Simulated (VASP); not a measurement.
# G0W0 gap of ZnSe (Stilleite) against strain

How does the quasiparticle gap of ZnSe (Stilleite) follow strain, and does the starting functional get the slope right? The cell is of the zinc-blende type, one of the forms listed for this formula. The start is a cell from a database of measured crystal structures.

Main program and level: VASP 6.6.1; PBE; plane waves and PAW (Se_GW, Zn_GW), in the first sound run; inputs show where later runs differ.

**1. Set-up**

The structure is cubic, space group F-43m (No. 216). Conventional cell: a = 5.668 Å, b = 5.668 Å, c = 5.668 Å, α = 90.00°, β = 90.00°, γ = 90.00°. Nearest to Se lie 4 Zn at 2.45 Å. Zn has 4 Se at 2.45 Å nearest. Farther neighbours and most contacts between anions are not listed.

Structure file:

```xyz
2
Lattice="0.0000 2.8338 2.8338 2.8338 0.0000 2.8338 2.8338 2.8338 0.0000" Properties=species:S:1:pos:R:3 pbc="T T T"
Se    4.2507    4.2507    4.2507
Zn    0.0000    0.0000    0.0000
```

**2. Ground state**

The orbitals come from a self-consistent PBE run with a tight EDIFF and a narrow smearing. KPOINTS_OPT adds the bands along a path, which shows whether the mesh holds the band edges.

The input, INCAR:

```
SYSTEM = ZnSe
PREC = Accurate
ENCUT = 350
EDIFF = 1E-08
NELM = 100
ISMEAR = 0
SIGMA = 0.01
LREAL = .FALSE.
ALGO = Normal
GGA = PE
NBANDS = 15
LORBIT = 11
LWAVE = .TRUE.
LCHARG = .FALSE.
KPAR = 8
```

The input, POSCAR:

```
ZnSe
1.0
    0.0000000000      2.8338000000      2.8338000000
    2.8338000000      0.0000000000      2.8338000000
    2.8338000000      2.8338000000      0.0000000000
Se Zn
1 1
Direct
    0.7500000000      0.7500000000      0.7500000000
    0.0000000000      0.0000000000      0.0000000000
```

The input, KPOINTS:

```
Automatic mesh
0
Gamma
6 6 6
0 0 0
```

The input, KPOINTS_OPT:

```
Line mode
12
Line-mode
Reciprocal
  0.00000000   0.00000000   0.00000000 GAMMA
  0.50000000   0.00000000   0.50000000 X

  0.50000000   0.00000000   0.50000000 X
  0.50000000   0.25000000   0.75000000 W

  0.50000000   0.25000000   0.75000000 W
  0.37500000   0.37500000   0.75000000 K

  0.37500000   0.37500000   0.75000000 K
  0.00000000   0.00000000   0.00000000 GAMMA

  0.00000000   0.00000000   0.00000000 GAMMA
  0.50000000   0.50000000   0.50000000 L

  0.50000000   0.50000000   0.50000000 L
  0.62500000   0.25000000   0.62500000 U

  0.62500000   0.25000000   0.62500000 U
  0.50000000   0.25000000   0.75000000 W

  0.50000000   0.25000000   0.75000000 W
  0.50000000   0.50000000   0.50000000 L

  0.50000000   0.50000000   0.50000000 L
  0.37500000   0.37500000   0.75000000 K

  0.62500000   0.25000000   0.62500000 U
  0.50000000   0.00000000   0.50000000 X
```

The projector-augmented-wave data sets are Se_GW and Zn_GW (PBE family, release 64).

Started as:

```bash
mpirun -np 8 vasp_std
```

The program printed:

```text
[banner, memory and clock lines left out]
running    8 mpi-ranks, on    1 nodes
 distrk:  each k-point on    1 cores,    8 groups
 distr:  one band on    1 cores,    1 groups

 POSCAR found type information on POSCAR SeZn
 POSCAR found :  2 types and       2 ions
|                                                                             |
|           W    W    AA    RRRRR   N    N  II  N    N   GGGG   !!!           |
|           W    W   A  A   R    R  NN   N  II  NN   N  G    G  !!!           |
|           W    W  A    A  R    R  N N  N  II  N N  N  G       !!!           |
|           W WW W  AAAAAA  RRRRR   N  N N  II  N  N N  G  GGG   !            |
|           WW  WW  A    A  R   R   N   NN  II  N   NN  G    G                |
|           W    W  A    A  R    R  N    N  II  N    N   GGGG   !!!           |
|                                                                             |
|     For optimal performance we recommend to set                             |
|       NCORE = 2 up to number-of-cores-per-socket                            |
|     NCORE specifies how many cores store one orbital (NPAR=cpu/NCORE).      |
|     This setting can greatly improve the performance of VASP for DFT.       |
|     The default, NCORE=1 might be grossly inefficient on modern             |
|     multi-core architectures or massively parallel machines. Do your        |
|     Unfortunately you need to use the default for GW and RPA                |
|     calculations (for HF NCORE is supported but not extensively tested      |
|     yet).                                                                   |
|                                                                             |

 LDA part: xc-table for (Slater+PW92), standard interpolation
 POSCAR, INCAR and KPOINTS ok, starting setup
 FFT: planning ... GRIDC
 FFT: planning ... GRID_SOFT
 FFT: planning ... GRID
 WAVECAR not read
 entering main loop
       N       E                     dE             d eps       ncg     rms          rms(c)
DAV:   1     0.104981503117E+03    0.10498E+03   -0.69292E+03   501   0.152E+03
DAV:   2     0.123018523687E+00   -0.10486E+03   -0.97704E+02   529   0.274E+02
DAV:   3    -0.621335829866E+01   -0.63364E+01   -0.62981E+01   760   0.656E+01
DAV:   4    -0.631168397132E+01   -0.98326E-01   -0.98306E-01   559   0.682E+00
DAV:   5    -0.631358983919E+01   -0.19059E-02   -0.19058E-02   760   0.121E+00    0.251E+00
DAV:   6    -0.604404896277E+01    0.26954E+00   -0.68872E-01   733   0.501E+01    0.125E+00
DAV:   7    -0.601848827042E+01    0.25561E-01   -0.19305E-01   682   0.107E+01    0.579E-01
DAV:   8    -0.601660016449E+01    0.18881E-02   -0.88780E-03   769   0.352E+00    0.271E-01
DAV:   9    -0.601691882759E+01   -0.31866E-03   -0.23146E-03   741   0.491E-01    0.254E-02
DAV:  10    -0.601698379388E+01   -0.64966E-04   -0.99203E-05   732   0.207E-01    0.109E-02
DAV:  11    -0.601700176004E+01   -0.17966E-04   -0.29595E-05   543   0.673E-02    0.215E-03
DAV:  12    -0.601700259197E+01   -0.83193E-06   -0.94253E-07   652   0.111E-02    0.903E-04
DAV:  13    -0.601700288408E+01   -0.29212E-06   -0.21200E-07   571   0.303E-03    0.245E-04
DAV:  14    -0.601700288545E+01   -0.13652E-08   -0.96420E-09   493   0.231E-03
   1 F= -.60170029E+01 E0= -.60170029E+01  d E =-.105492E-71
 Start KPOINTS_OPT (optional k-point list driver)
k-point batch [1-16\120]
       N       E                     dE             ncg
DAV:   1     0.959260318494E+03   -0.43936E+04      488
DAV:   2    -0.743163884098E+03   -0.17024E+04      564
DAV:   3    -0.841926870323E+03   -0.98763E+02      706
DAV:   4    -0.843910646510E+03   -0.19838E+01      624
DAV:   5    -0.843973869713E+03   -0.63223E-01      737
DAV:   6    -0.843974357007E+03   -0.48729E-03      652
DAV:   7    -0.843974366145E+03   -0.91380E-05      744
DAV:   8    -0.843974366221E+03   -0.75921E-07      645
DAV:   9    -0.843974366222E+03   -0.15409E-08      527
[...]
k-point batch [113-120\120]
       N       E                     dE             ncg
DAV:   1     0.481752864563E+04   -0.41169E+04      240
DAV:   2     0.394767158612E+04   -0.86986E+03      268
DAV:   3     0.389427981925E+04   -0.53392E+02      387
DAV:   4     0.389357084861E+04   -0.70897E+00      290
DAV:   5     0.389354344634E+04   -0.27402E-01      402
DAV:   6     0.389354323256E+04   -0.21378E-03      290
DAV:   7     0.389354322496E+04   -0.75989E-05      380
DAV:   8     0.389354322490E+04   -0.64655E-07      318
DAV:   9     0.389354322489E+04   -0.31705E-08      276
 writing wavefunctions
```

Wall time 7 s (8 MPI ranks of AMD EPYC 7R43, shared host); peak memory 0.95 GiB; 51 s of CPU time.

The logs omit lines about the potential files and the build; timing stands in the text.

OUTCAR, selected parts (step 2):

```text
ion  position               nearest neighbor table
   1  0.750  0.750  0.750-   2 2.45   2 2.45   2 2.45   2 2.45
   2  0.000  0.000  0.000-   1 2.45   1 2.45   1 2.45   1 2.45

  LATTYP: Found a face centered cubic cell.
 ALAT       =     5.6676000000

 Subroutine GETGRP returns: Found 24 space group operations
 (whereof 24 operations were pure point group operations)

The static configuration has the point symmetry T_d .

 Found     16 irreducible k-points:

   k-points           NKPTS =     16   k-points in BZ     NKDIM =     16   number of bands    NBANDS=     15

   dimension x,y,z NGX =    24 NGY =   24 NGZ =   24
   dimension x,y,z NGXF=    48 NGYF=   48 NGZF=   48

   ENCUT  =  350.0 eV  25.72 Ry    5.07 a.u.   6.11  6.11  6.11*2*pi/ulx,y,z

   NELECT =      18.0000    total number of electrons

 k-points in reciprocal lattice and weights: Automatic mesh
   0.00000000  0.00000000  0.00000000       0.005
   0.16666667  0.00000000  0.00000000       0.037
   0.33333333  0.00000000  0.00000000       0.037
   0.50000000  0.00000000  0.00000000       0.019
   0.16666667  0.16666667  0.00000000       0.028
   0.33333333  0.16666667  0.00000000       0.111
   0.50000000  0.16666667  0.00000000       0.111
  -0.33333333  0.16666667  0.00000000       0.111
  -0.16666667  0.16666667  0.00000000       0.056
[...]
-0.33333333  0.33333333  0.16666667       0.111
  -0.33333333  0.50000000  0.16666667       0.056

 average (electrostatic) potential at core
       1 -54.9361       2 -65.3317

 E-fermi :   2.7736

 k-point     1 :       0.0000    0.0000    0.0000
  band No.  band energies     occupation
    ...
      5      -3.5234      2.00000
      6      -3.5234      2.00000
      7       2.6486      2.00000
      8       2.6486      2.00000
      9       2.6486      2.00000
     10       3.9253      0.00000
     11       8.4461      0.00000
     12       8.4461      0.00000
     13       8.4461      0.00000
     14      12.5718      0.00000
    ...

 k-point     2 :       0.1667    0.0000    0.0000
  band No.  band energies     occupation
    ...
      5      -3.5251      2.00000
      6      -3.5251      2.00000
      7       0.7414      2.00000
      8       2.3959      2.00000
      9       2.3959      2.00000
     10       5.1896      0.00000
     11       8.5157      0.00000
     12       8.8478      0.00000
     13       8.8479      0.00000
     14      13.1028      0.00000
    ...

 k-point     3 :       0.3333    0.0000    0.0000
  band No.  band energies     occupation
    ...
      5      -3.5167      2.00000
      6      -3.5167      2.00000
      7      -1.4092      2.00000
      8       1.9681      2.00000
      9       1.9681      2.00000
     10       5.3204      0.00000
     11       9.1198      0.00000
     12       9.1198      0.00000
     13      10.2109      0.00000
     14      13.0628      0.00000
    ...

  Total        0.5968508      0.5968508      0.5968508      0.0000000     -0.0000000      0.0000000
  in kB       21.0106146     21.0106146     21.0106146      0.0000000     -0.0000000      0.0000000
  external PRESSURE =      21.0106146 kB  Pullay stress =       0.0000000 kB

  energy-cutoff  :      350.00
  volume of cell :       45.51
      direct lattice vectors                 reciprocal lattice vectors
     0.000000000  2.833800000  2.833800000    -0.176441527  0.176441527  0.176441527
     2.833800000  0.000000000  2.833800000     0.176441527 -0.176441527  0.176441527
     2.833800000  2.833800000  0.000000000     0.176441527  0.176441527 -0.176441527

 POSITION                                       TOTAL-FORCE (eV/Angst)
 -----------------------------------------------------------------------------------
      4.25070      4.25070      4.25070        -0.000000     -0.000000     -0.000000
      0.00000      0.00000      0.00000         0.000000      0.000000      0.000000
 -----------------------------------------------------------------------------------
    total drift:                                0.000001      0.000001     -0.000000

  FREE ENERGIE OF THE ION-ELECTRON SYSTEM (eV)
  ---------------------------------------------------
  free  energy   TOTEN  =        -6.0170028854 eV

  energy  without entropy=       -6.0170028854  energy(sigma->0) =       -6.01700289

 total charge
# of ion       s       p       d       tot
------------------------------------------
    1        1.423   2.387   0.030   3.840
    2        0.513   0.436   9.761  10.711
--------------------------------------------------
tot          1.936   2.823   9.791  14.550

[... 3 further parts left out ...]
```

Numbers from this step:

```
free energy (TOTEN)               : -6.017 eV
Fermi energy                      : 2.774 eV
pressure                          : 2.101 GPa
least gap on mesh and path        : 1.277 eV
least direct gap on mesh and path : 1.277 eV
```

The highest empty bands on the path are converged less tightly, to about 0.1 eV. Electronic bands along the path, in eV, zero at the valence-band top; v1 is the highest filled band, c1 the lowest empty one:

```
          point     v4     v3     v2     v1    c1    c2     c3     c4
              Γ  -6.17   0.00   0.00   0.00  1.28  5.80   5.80   5.80
0.45 of the way  -6.15  -2.61  -1.10  -1.10  3.86  4.15   7.70   7.70
              X  -5.99  -4.75  -2.19  -2.19  2.98  3.46  10.72  11.24
0.55 of the way  -5.92  -4.72  -2.53  -2.47  4.02  4.42   8.94   9.10
              W  -5.87  -4.68  -2.76  -2.66  5.48  5.55   6.95   7.70
0.45 of the way  -5.89  -4.70  -2.97  -2.23  4.44  5.62   7.72   8.33
              K  -5.91  -4.72  -3.09  -1.79  3.58  5.59   9.04   9.26
0.45 of the way  -6.14  -3.59  -1.97  -0.60  3.92  6.15   6.55   6.83
              Γ  -6.17   0.00   0.00   0.00  1.28  5.80   5.80   5.80
0.45 of the way  -6.17  -2.75  -0.42  -0.42  2.72  6.32   6.38   6.38
              L  -6.01  -5.23  -0.87  -0.87  2.54  6.38   6.38   8.57
0.45 of the way  -5.98  -5.00  -2.06  -1.19  3.68  5.81   7.23   8.43
              U  -5.91  -4.72  -3.09  -1.79  3.58  5.59   9.04   9.26
0.45 of the way  -5.89  -4.70  -3.01  -2.12  4.20  5.61   7.97   8.51
              W  -5.87  -4.68  -2.76  -2.66  5.48  5.55   6.95   7.70
0.45 of the way  -5.95  -4.85  -2.55  -1.57  4.39  5.52   7.37   8.84
              L  -6.01  -5.23  -0.87  -0.87  2.54  6.38   6.38   8.57
0.45 of the way  -5.98  -5.00  -2.06  -1.19  3.68  5.81   7.23   8.43
              K  -5.91  -4.72  -3.09  -1.79  3.58  5.59   9.04   9.26
      jump to U  -5.91  -4.72  -3.09  -1.79  3.58  5.59   9.04   9.26
0.45 of the way  -5.95  -4.74  -2.62  -2.06  3.28  4.17   9.85  10.38
              X  -5.99  -4.75  -2.19  -2.19  2.98  3.46  10.72  11.24
```

Of the projections kept (Se, Zn), the largest for each band there; the rest of the weight can lie on other orbitals:

```
point       v4       v3       v2       v1       c1       c2       c3       c4
    Γ  Zn 1.00  Se 0.79  Se 0.79  Se 0.79  Zn 0.54  Zn 0.73  Zn 0.73  Zn 0.73
    X  Zn 0.97  Zn 0.66  Se 0.74  Se 0.74  Zn 0.63  Zn 0.65  Se 0.80  Zn 0.52
    W  Zn 0.97  Zn 0.56  Se 0.65  Se 0.74  Se 0.71  Se 0.53  Zn 0.66  Zn 0.52
    K  Zn 0.97  Zn 0.57  Se 0.68  Se 0.74  Zn 0.64  Se 0.58  Se 0.66  Se 0.51
    Γ  Zn 1.00  Se 0.79  Se 0.79  Se 0.79  Zn 0.54  Zn 0.73  Zn 0.73  Zn 0.73
    L  Zn 0.98  Se 0.56  Se 0.76  Se 0.76  Zn 0.65  Zn 0.64  Zn 0.64  Se 0.78
```

The cell has a gap of 1.28 eV on mesh and path and a pressure of +2.1 GPa, which holds the misfit of the given cell and coordinates with this functional, and any error of cutoff, mesh and data sets. Spin-orbit coupling is left out, which can shift or reorder these edges.

**3. Empty bands**

ALGO = Exact makes the empty bands from the converged ground state in one step. LOPTICS writes the k-derivatives of the orbitals (WAVEDER), which give the long-wavelength limit of the screening.

The input, INCAR:

```
SYSTEM = ZnSe
PREC = Accurate
ENCUT = 350
ISMEAR = 0
SIGMA = 0.01
LREAL = .FALSE.
GGA = PE
NBANDS = 192
ALGO = Exact
NELM = 1
LWAVE = .TRUE.
LCHARG = .FALSE.
LOPTICS = .TRUE.
NEDOS = 1000
CSHIFT = 0.1
```

POSCAR is that of step 2.

KPOINTS is that of step 2.

Started as:

```bash
mpirun -np 8 vasp_std
```

The program printed:

```text
[banner, memory and clock lines left out]
running    8 mpi-ranks, on    1 nodes
 distrk:  each k-point on    8 cores,    1 groups
 distr:  one band on    1 cores,    8 groups

 POSCAR found type information on POSCAR SeZn
 POSCAR found :  2 types and       2 ions
 [... a notice as in an earlier step ...]

 LDA part: xc-table for (Slater+PW92), standard interpolation
 found WAVECAR, reading the header
  number of bands has changed, file:    15 present:   192
  trying to continue reading WAVECAR, but it might fail
 POSCAR, INCAR and KPOINTS ok, starting setup
 FFT: planning ... GRIDC
 FFT: planning ... GRID_SOFT
 FFT: planning ... GRID
 reading WAVECAR
 random initialization beyond band           15
 the WAVECAR file was read successfully
 initial charge from wavefunction
 entering main loop
       N       E                     dE             d eps       ncg     rms          rms(c)
DIA:   1    -0.601700289713E+01   -0.60170E+01    0.00000E+00     0   0.000E+00
   1 F= -.60170029E+01 E0= -.60170029E+01  d E =-.182247-133
 writing wavefunctions
 optical routines
 imaginary and real dielectric function
 recalculating local potential from charge density
 direction            1
 direction            2
 direction            3
```

The job ended after 5.8 s (8 MPI ranks; peak memory 0.86 GiB; 41 s of CPU time).

From OUTCAR (step 3):

```text
The static configuration has the point symmetry T_d .

 Found     16 irreducible k-points:

   k-points           NKPTS =     16   k-points in BZ     NKDIM =     16   number of bands    NBANDS=    192

   NELECT =      18.0000    total number of electrons

 E-fermi :   2.8213

 k-point     1 :       0.0000    0.0000    0.0000
  band No.  band energies     occupation
    ...
      5      -3.5234      2.00000
      6      -3.5234      2.00000
      7       2.6485      2.00000
      8       2.6485      2.00000
      9       2.6485      2.00000
     10       3.9253      0.00000
     11       8.4461      0.00000
     12       8.4461      0.00000
     13       8.4461      0.00000
     14      12.5718      0.00000
    ...

 k-point     2 :       0.1667    0.0000    0.0000
  band No.  band energies     occupation
    ...
      5      -3.5251      2.00000
      6      -3.5251      2.00000
      7       0.7414      2.00000
      8       2.3958      2.00000
      9       2.3959      2.00000
     10       5.1895      0.00000
     11       8.5157      0.00000
     12       8.8478      0.00000
     13       8.8479      0.00000
     14      13.1028      0.00000
    ...

  Total        0.5955573      0.5955573      0.5955573      0.0000000      0.0000000     -0.0000000
  in kB       20.9650808     20.9650808     20.9650808      0.0000000      0.0000000     -0.0000000
  external PRESSURE =      20.9650808 kB  Pullay stress =       0.0000000 kB

  FREE ENERGIE OF THE ION-ELECTRON SYSTEM (eV)
  ---------------------------------------------------
  free  energy   TOTEN  =        -6.0170028971 eV

  energy  without entropy=       -6.0170028971  energy(sigma->0) =       -6.01700290

 plasma frequency squared (from intraband transitions) (eV^2)
  --------------------------------------------------------------------------------------
       0.000       0.000      -0.000
      -0.000       0.000      -0.000
       0.000       0.000       0.000

[... 9 parts as in an earlier step ...]

[... 4 further parts left out ...]
```

The gap is read on the k-mesh alone, so it is an upper bound where the band edges lie off the mesh.

This step gave:

```
gap on the k-mesh              : 1.277 eV
least direct gap on the k-mesh : 1.277 eV
```

WAVECAR now holds 192 bands for 18 electrons. Its independent-particle dielectric tensor has xx, yy, zz = 9.3, 9.3, 9.3 on this mesh, which isn't tested for convergence in mesh or bands and lacks local fields.

[end of part 1 of 4]

[Lines on the potential files, build, host, timing and source positions are cut from VASP's logs without a mark.]

[Logs are printed without paths, hosts, clocks, repeated set-up lines and the standing remarks that a program may print on its own settings, such as how far it seeks lower states.]

[Hosts, paths, dates, database ids (printed as entryN), source tags and the programs' standing remarks are cut or masked in the printed files.]

[Pressures printed for these runs are not shown converged in the cutoff: they can be off by several GPa and have the wrong sign.]

[In band tables of VASP the shares of atoms and orbitals are scaled to a sum of 1 inside the atoms' spheres.]
